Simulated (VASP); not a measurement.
Input of a VASP 6.6.1 run:

File INCAR:

```
PREC = Accurate
ENCUT = 600
EDIFF = 1E-7
ISMEAR = 1
SIGMA = 0.1
LREAL = F
LASPH = T
NELM = 80
ALGO = Normal
ISIF = 3
LWAVE = F
LCHARG = F
GGA = PS
IBRION = 2
NSW = 90
EDIFFG = -0.005
KPAR = 4
```

The input KPOINTS:

```
Automatic mesh
0
Gamma
  9 9 9
```

Contents of POSCAR:

```
SrAg4Sb2                                
1.0
    2.3407170430      1.3514136148      8.2898332438
   -2.3407170430      1.3514136148      8.2898332438
    0.0000000000     -2.7028272298      8.2898332438
  Sr              Ag              Sb            
     1     4     2
Direct
     0.0000000000000000    0.0000000000000000    0.0000000000000000
     0.1426978322707017    0.1426978322707017    0.1426978322707017
     0.8573021677292983    0.8573021677292983    0.8573021677292983
     0.4365589863834756    0.4365589863834756    0.4365589863834756
     0.5634410136165248    0.5634410136165248    0.5634410136165248
     0.2553479985156157    0.2553479985156157    0.2553479985156157
     0.7446520014843843    0.7446520014843843    0.7446520014843842
```

Potentials or basis: VASP PAW PBE potentials, release 64 (Sr_sv, Ag, Sb).

The run is started by

```sh
$ cat potpaw_PBE.64/Sr_sv/POTCAR potpaw_PBE.64/Ag/POTCAR potpaw_PBE.64/Sb/POTCAR > POTCAR
$ mpirun -np 4 vasp_std > vasp.out
```

Estimate the band gap on the k mesh.

zero (bands 32 and 33 overlap by 0.96 eV).

Predict the relaxed volume.

22.47 Å³/atom.

Forces on the atoms (eV/Å):
```
Sr   0.000  0.000  0.000
Ag   0.000  0.000 -0.005
Ag   0.000  0.000  0.005
Ag   0.000  0.000  0.004
Ag   0.000  0.000 -0.004
Sb   0.000  0.000 -0.001
Sb   0.000  0.000  0.001
```

Caveat: the PAW data sets were made with another functional, which shifts forces and pressure a little; spin-orbit coupling is left out, which moves the levels of the heavy elements.

Time and hardware: the PBEsol cell relaxation behind this (7 atoms in its input) needed 19 min of wall time on 4 MPI ranks of Intel Xeon Platinum 8175M (Skylake/Cascade Lake). The host was shared, so the time is rough.
